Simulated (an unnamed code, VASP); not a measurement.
## Cross-check of Ru (Ruthenium) between VASP and the unnamed code

Aim: how closely do two programs agree when they are given the same cell, functional and k mesh? The cell is taken from a series of runs on this material, whose earlier steps may have relaxed, scaled, displaced or heated it; both programs get it as it stands.

Main program and level: unnamed code; plane waves, with VASP 6.6.1 beside it; PBE.

## Step 1: The starting structure

It takes space group P6_3/mmc (No. 194, hexagonal). Conventional cell: a = 2.719 Å, b = 2.719 Å, c = 4.296 Å, α = 90.00°, β = 90.00°, γ = 120.00°. Nearest to Ru lie 12 Ru at 2.66 to 2.72 Å.

## Step 2: unnamed code: zone-centre phonons, PBE

The unnamed code runs on its PAW soft_1 files.

Second derivatives magnify differences that forces hide, and they need a tight electronic threshold.

Input file input.yaml:

```yaml
crystal:
  lattice:
    - [2.7194809999, 0.0, 0.0]
    - [-1.3597405, 2.355139631, 0.0]
    - [0.0, 0.0, 4.2964067716]
  atoms:
    - { symbol: Ru, position: [0.3333333333, 0.6666666667, 0.25] }
    - { symbol: Ru, position: [0.6666666667, 0.3333333333, 0.75] }
kpoints:
  mp_grid: { grid: [9, 9, 6] }
hamiltonian:
  xc: pbe
  pseudopotentials: { kind: paw, paw: { folder: soft_1 } }
scf:
  occupations: { method: methfessel_paxton, width: 0.2 }
output:
  eigenvalues: true
phonons:
  method: dfpt
  qmesh: [3, 3, 2]
  temperatures: { t_max: 1000, t_step: 50 }
  qpath:
    path:
      - [[0.0, 0.0, 0.0], [0.5, 0.0, 0.0], [0.33333333, 0.33333333, 0.0], [0.0, 0.0, 0.0], [0.0, 0.0, 0.5], [0.5, 0.0, 0.5], [0.33333333, 0.33333333, 0.5], [0.0, 0.0, 0.5]]
      - [[0.5, 0.0, 0.5], [0.5, 0.0, 0.0]]
    npoints: 6
  electrical_resistivity:
    mesh: [18, 18, 8]
    temperatures: [20.0, 50.0, 80.0, 100.0, 150.0, 200.0, 273.0, 300.0, 400.0, 500.0, 600.0, 800.0]
  superconductivity: { mesh: [18, 18, 8] }
```

The run is started by

```console
$ dft run input.yaml --threads 16 --pin off --max-ram 92160MiB --backend cuda --events-out ev --progress --plain --runs-dir out --max-vram 78GiB
```

Numbers of over 12 decimals in the logs are rounded to 6 here.

The program printed:

```text
Engine: dft, aarch64-unknown-linux-gnu
Pseudopotentials: kind: paw
Pseudopotential: Ru, paw, valence charge 16, recommended cutoff 420 eV (normal), soft_1/Ru.paw
Functional definition: PBE
  parameter kappa = 0.804
  parameter beta = 0.066725
  exchange = pbe_x(kappa = kappa, mu = beta*pi^2/3)
  correlation = pbe_c(beta = beta)
[...]
Crystal: 2 atoms, lattice volume = 27.517 Å³
Basis set: ecut = 420 eV, 537 PW (Γ), exchange–correlation on 40×40×60 points (8 copies of the dense FFT grid, shifted against one another)
Bands: 20, of which v1, the nominal top of the filled ones, is band 16 counted from 1 (15 counted from 0)
Symmetry: 24 space group operations
k-points: 48 of 486
Non-local potential: Ru, projectors of the file, l = 0: 3, l = 1: 2, l = 2: 2, l = 3: 1
PAW form: soft (Blöchl's): semilocal exchange-correlation on the pseudo side does not see the compensation charge
PAW one-centre angular grid: Ru, 590 points (default); XC on 64 Gauss nodes
Initial density: superposition of atomic densities (chi_scale 0.1, normalization cell)
Initial wavefunctions: pseudopotential atomic-orbital guess
[...]
Functional: x = pbe(κ = 0.804, μ = 0.219515), c = pbe(β = 0.066725)
[...]
SCF iter   1: F=—  HF=-11758.741235 eV  |F-HF|=—  |Δ(HF+E_count)|=         —  Δρ=1.21e-1  dr2=3.94e0  ethr=3.10e-3  ⟨swp⟩=4.9  Hψ=8374  notcnv=0
automatic band count: the SCF goes on with 24 bands, as 20 were too few: they end inside the smearing window of the response
preconditioner: auto → none  [insulator: Δε(μ)=0.195 eV  Ē_g=11.382 eV  σ=0.200 eV  W_gap=0.66  n_scr=8 (ndim 8)  ℏωp=28.3 eV  f_vac=0.000  D(μ)=0.94/eV (n_scr^D=2)  ε∞_Penn≈7.2]
SCF iter   2: F=—  HF=-11757.521432 eV  |F-HF|=—  |Δ(HF+E_count)|=    1.22e0  S|Δr|=    0.00e0  Δρ=3.00e-2  dr2=1.57e-1  ethr=3.10e-3  ⟨swp⟩=2.4  Hψ=2488  notcnv=0  defer=48
[...]
SCF iter   9: F=-11757.482602 eV  HF=-11757.482602 eV  |F-HF|=3.64e-12  |Δ(HF+E_count)|=  2.55e-11  S|Δr|=    0.00e0  Δρ=9.08e-8  dr2=4.46e-13  ethr=1.00e-12  ⟨swp⟩=6.8  Hψ=4353  notcnv=0
SCF 1 converged in 9 iterations: F = -11757.482602 eV  dr2 = 4.46e-13
  greatest PAW one-centre occupation: 1.000 electrons in one spin orbital (limit 2), on the Ru atom at site 1 (counted from 0), in its partial waves of l = 0
[...]
NSCF: frozen V_eff on 48 k-points, pencils in batches of 32, up to order 96
[...]
NSCF: frozen V_eff on 48 k-points
[...]
DFPT response loops at q = (0, 0, 0) (fractional): preconditioner auto → Kerker (q_TF=auto, 2.798 Å⁻¹) (partly filled bands, converged f_vac=0.000); β = 1.00, the filter's whole step (`scf.mixing.beta` (0.50) is not read by the response loops under this deck's `scf.mixing.preconditioner`; to damp them name `kerker` or `kerker_dos`, under which they read `scf.mixing.beta`, and type it under 1.00, their step now; both keys bind the ground state too); Anderson in place of MSR1; while a model of the screening serves, it and β = 1 on shorter waves in the place of filter and β
[...]
NSCF: frozen V_eff on 48 k-points
[...]
DFPT response loops at q = (0, 0, -0.5) (fractional): mixed as the last ones told, above
[...]
DFPT response loops at q = (0, 0.333333, 0) (fractional): mixed as the last ones told, above
[...]
DFPT response loops at q = (0, 0.333333, -0.5) (fractional): mixed as the last ones told, above
[...]
DFPT response loops at q = (0.333333, 0.333333, 0) (fractional): mixed as the last ones told, above
[...]
DFPT response loops at q = (0.333333, 0.333333, -0.5) (fractional): mixed as the last ones told, above
[...]
Bands: 24, of which v1, the nominal top of the filled ones, is band 16 counted from 1 (15 counted from 0)
[...]
SCF iter   1: F=—  HF=-11758.741235 eV  |F-HF|=—  |Δ(HF+E_count)|=         —  Δρ=1.21e-1  dr2=3.94e0  ethr=3.10e-3  ⟨swp⟩=4.9  Hψ=4735  notcnv=0
SCF iter   2: F=—  HF=-11757.521432 eV  |F-HF|=—  |Δ(HF+E_count)|=    1.22e0  S|Δr|=    0.00e0  Δρ=3.00e-2  dr2=1.57e-1  ethr=3.10e-3  ⟨swp⟩=2.4  Hψ=2488  notcnv=0  defer=48
SCF iter   3: F=—  HF=-11757.484230 eV  |F-HF|=—  |Δ(HF+E_count)|=   3.72e-2  S|Δr|=    0.00e0  Δρ=9.20e-3  dr2=9.34e-3  ethr=4.90e-4  ⟨swp⟩=1.0  Hψ=1536  notcnv=0  defer=48
[...]
SCF 2 converged in 9 iterations: F = -11757.482602 eV  dr2 = 4.36e-13
[...]
SCF converged after 9 iterations
[...]
mean free path at 50 K (of a tensor a third of its trace): 597 nm by what each carries, 446 by the Fermi surface alone
  Hall coefficient in a weak field at 50 K (a third of the trace): 1.625e-10 m³/C (as a tensor it moves by 25.3 % between the two finest meshes); by each state's relaxation time: 1.638e-10 m³/C; by a constant relaxation time: 9.326e-11 m³/C
  mean free path at 80 K (of a tensor a third of its trace): 99.1 nm by what each carries, 73.9 by the Fermi surface alone
  Hall coefficient in a weak field at 80 K (a third of the trace): 1.842e-10 m³/C (as a tensor it moves by 22.6 % between the two finest meshes); by each state's relaxation time: 1.621e-10 m³/C; by a constant relaxation time: 9.316e-11 m³/C
  mean free path at 100 K (of a tensor a third of its trace): 52.7 nm by what each carries, 40.1 by the Fermi surface alone
  Hall coefficient in a weak field at 100 K (a third of the trace): 1.894e-10 m³/C (as a tensor it moves by 21.8 % between the two finest meshes); by each state's relaxation time: 1.572e-10 m³/C; by a constant relaxation time: 9.310e-11 m³/C
  mean free path at 150 K (of a tensor a third of its trace): 22.3 nm by what each carries, 17.7 by the Fermi surface alone
  Hall coefficient in a weak field at 150 K (a third of the trace): 1.892e-10 m³/C (as a tensor it moves by 20.9 % between the two finest meshes); by each state's relaxation time: 1.489e-10 m³/C; by a constant relaxation time: 9.294e-11 m³/C
  mean free path at 200 K (of a tensor a third of its trace): 14.2 nm by what each carries, 11.5 by the Fermi surface alone
  Hall coefficient in a weak field at 200 K (a third of the trace): 1.867e-10 m³/C (as a tensor it moves by 20.5 % between the two finest meshes); by each state's relaxation time: 1.455e-10 m³/C; by a constant relaxation time: 9.279e-11 m³/C
  mean free path at 273 K (of a tensor a third of its trace): 9.47 nm by what each carries, 7.73 by the Fermi surface alone
  Hall coefficient in a weak field at 273 K (a third of the trace): 1.848e-10 m³/C (as a tensor it moves by 20.1 % between the two finest meshes); by each state's relaxation time: 1.437e-10 m³/C; by a constant relaxation time: 9.260e-11 m³/C
  mean free path at 300 K (of a tensor a third of its trace): 8.46 nm by what each carries, 6.92 by the Fermi surface alone
  Hall coefficient in a weak field at 300 K (a third of the trace): 1.844e-10 m³/C (as a tensor it moves by 20.0 % between the two finest meshes); by each state's relaxation time: 1.434e-10 m³/C; by a constant relaxation time: 9.254e-11 m³/C
  mean free path at 400 K (of a tensor a third of its trace): 6.11 nm by what each carries, 5.02 by the Fermi surface alone
  Hall coefficient in a weak field at 400 K (a third of the trace): 1.834e-10 m³/C (as a tensor it moves by 19.5 % between the two finest meshes); by each state's relaxation time: 1.426e-10 m³/C; by a constant relaxation time: 9.235e-11 m³/C
  mean free path at 500 K (of a tensor a third of its trace): 4.81 nm by what each carries, 3.96 by the Fermi surface alone
  Hall coefficient in a weak field at 500 K (a third of the trace): 1.827e-10 m³/C (as a tensor it moves by 19.1 % between the two finest meshes); by each state's relaxation time: 1.420e-10 m³/C; by a constant relaxation time: 9.220e-11 m³/C
  mean free path at 600 K (of a tensor a third of its trace): 3.97 nm by what each carries, 3.27 by the Fermi surface alone
  Hall coefficient in a weak field at 600 K (a third of the trace): 1.821e-10 m³/C (as a tensor it moves by 18.8 % between the two finest meshes); by each state's relaxation time: 1.415e-10 m³/C; by a constant relaxation time: 9.207e-11 m³/C
  mean free path at 800 K (of a tensor a third of its trace): 2.95 nm by what each carries, 2.43 by the Fermi surface alone
  Hall coefficient in a weak field at 800 K (a third of the trace): 1.808e-10 m³/C (as a tensor it moves by 18.0 % between the two finest meshes); by each state's relaxation time: 1.405e-10 m³/C; by a constant relaxation time: 9.183e-11 m³/C
  the resistivity times a path that all electrons share, by the Fermi surface of the deck's mesh alone (a third of the trace): 4.824e-16 Ω·m²
  not converged in the mesh (λ; λ_tr; the resistivity at 20 K by 26.35 %; the resistivity at 50 K by 15.29 %; the resistivity at 80 K by 14.52 %; the resistivity at 100 K by 14.32 %; the resistivity at 150 K by 14.27 %; the resistivity at 200 K by 14.26 %; the resistivity at 273 K by 14.16 %; the resistivity at 300 K by 14.11 %; the resistivity at 400 K by 13.93 %; the resistivity at 500 K by 13.80 %; the resistivity [...]
  vibrations of 18 cells: unjudged by the run; compare a larger repeat
  the changes of the potential over all sites missed a rigid shift's by 0.00 % (the site terms' by 0.00 %)
  at the force constants' own smearing the fine mesh and the k-points of their solves give squared frequencies that differ by 23.2 % of the larger at the most, at (0.3333, 0.3333, 0)
[the section on superconductivity is kept apart]
```

Wall time 43 s (1 × NVIDIA GB200 (shared by up to 2 runs) with 16 threads of Arm Neoverse V2, shared host); peak memory 3.1 GiB.

In the SCF lines HF is the Harris–Foulkes energy and dr2 the Hartree energy of the density residual, in eV; the loop may stop once dr2 is under the threshold and the program's other checks hold. Hψ counts applications of the Hamiltonian.

(Continued in part 2 of 2.)

[Lines on the potential files, build, host, timing and source positions are cut from VASP's logs without a mark.]

[Logs are printed without paths, hosts, clocks, repeated set-up lines and the standing remarks that a program may print on its own settings, such as how far it seeks lower states.]

[Hosts, paths, dates, database ids (printed as entryN), source tags and the programs' standing remarks are cut or masked in the printed files.]

[VASP runs that did not converge can be left out without a line of their own.]
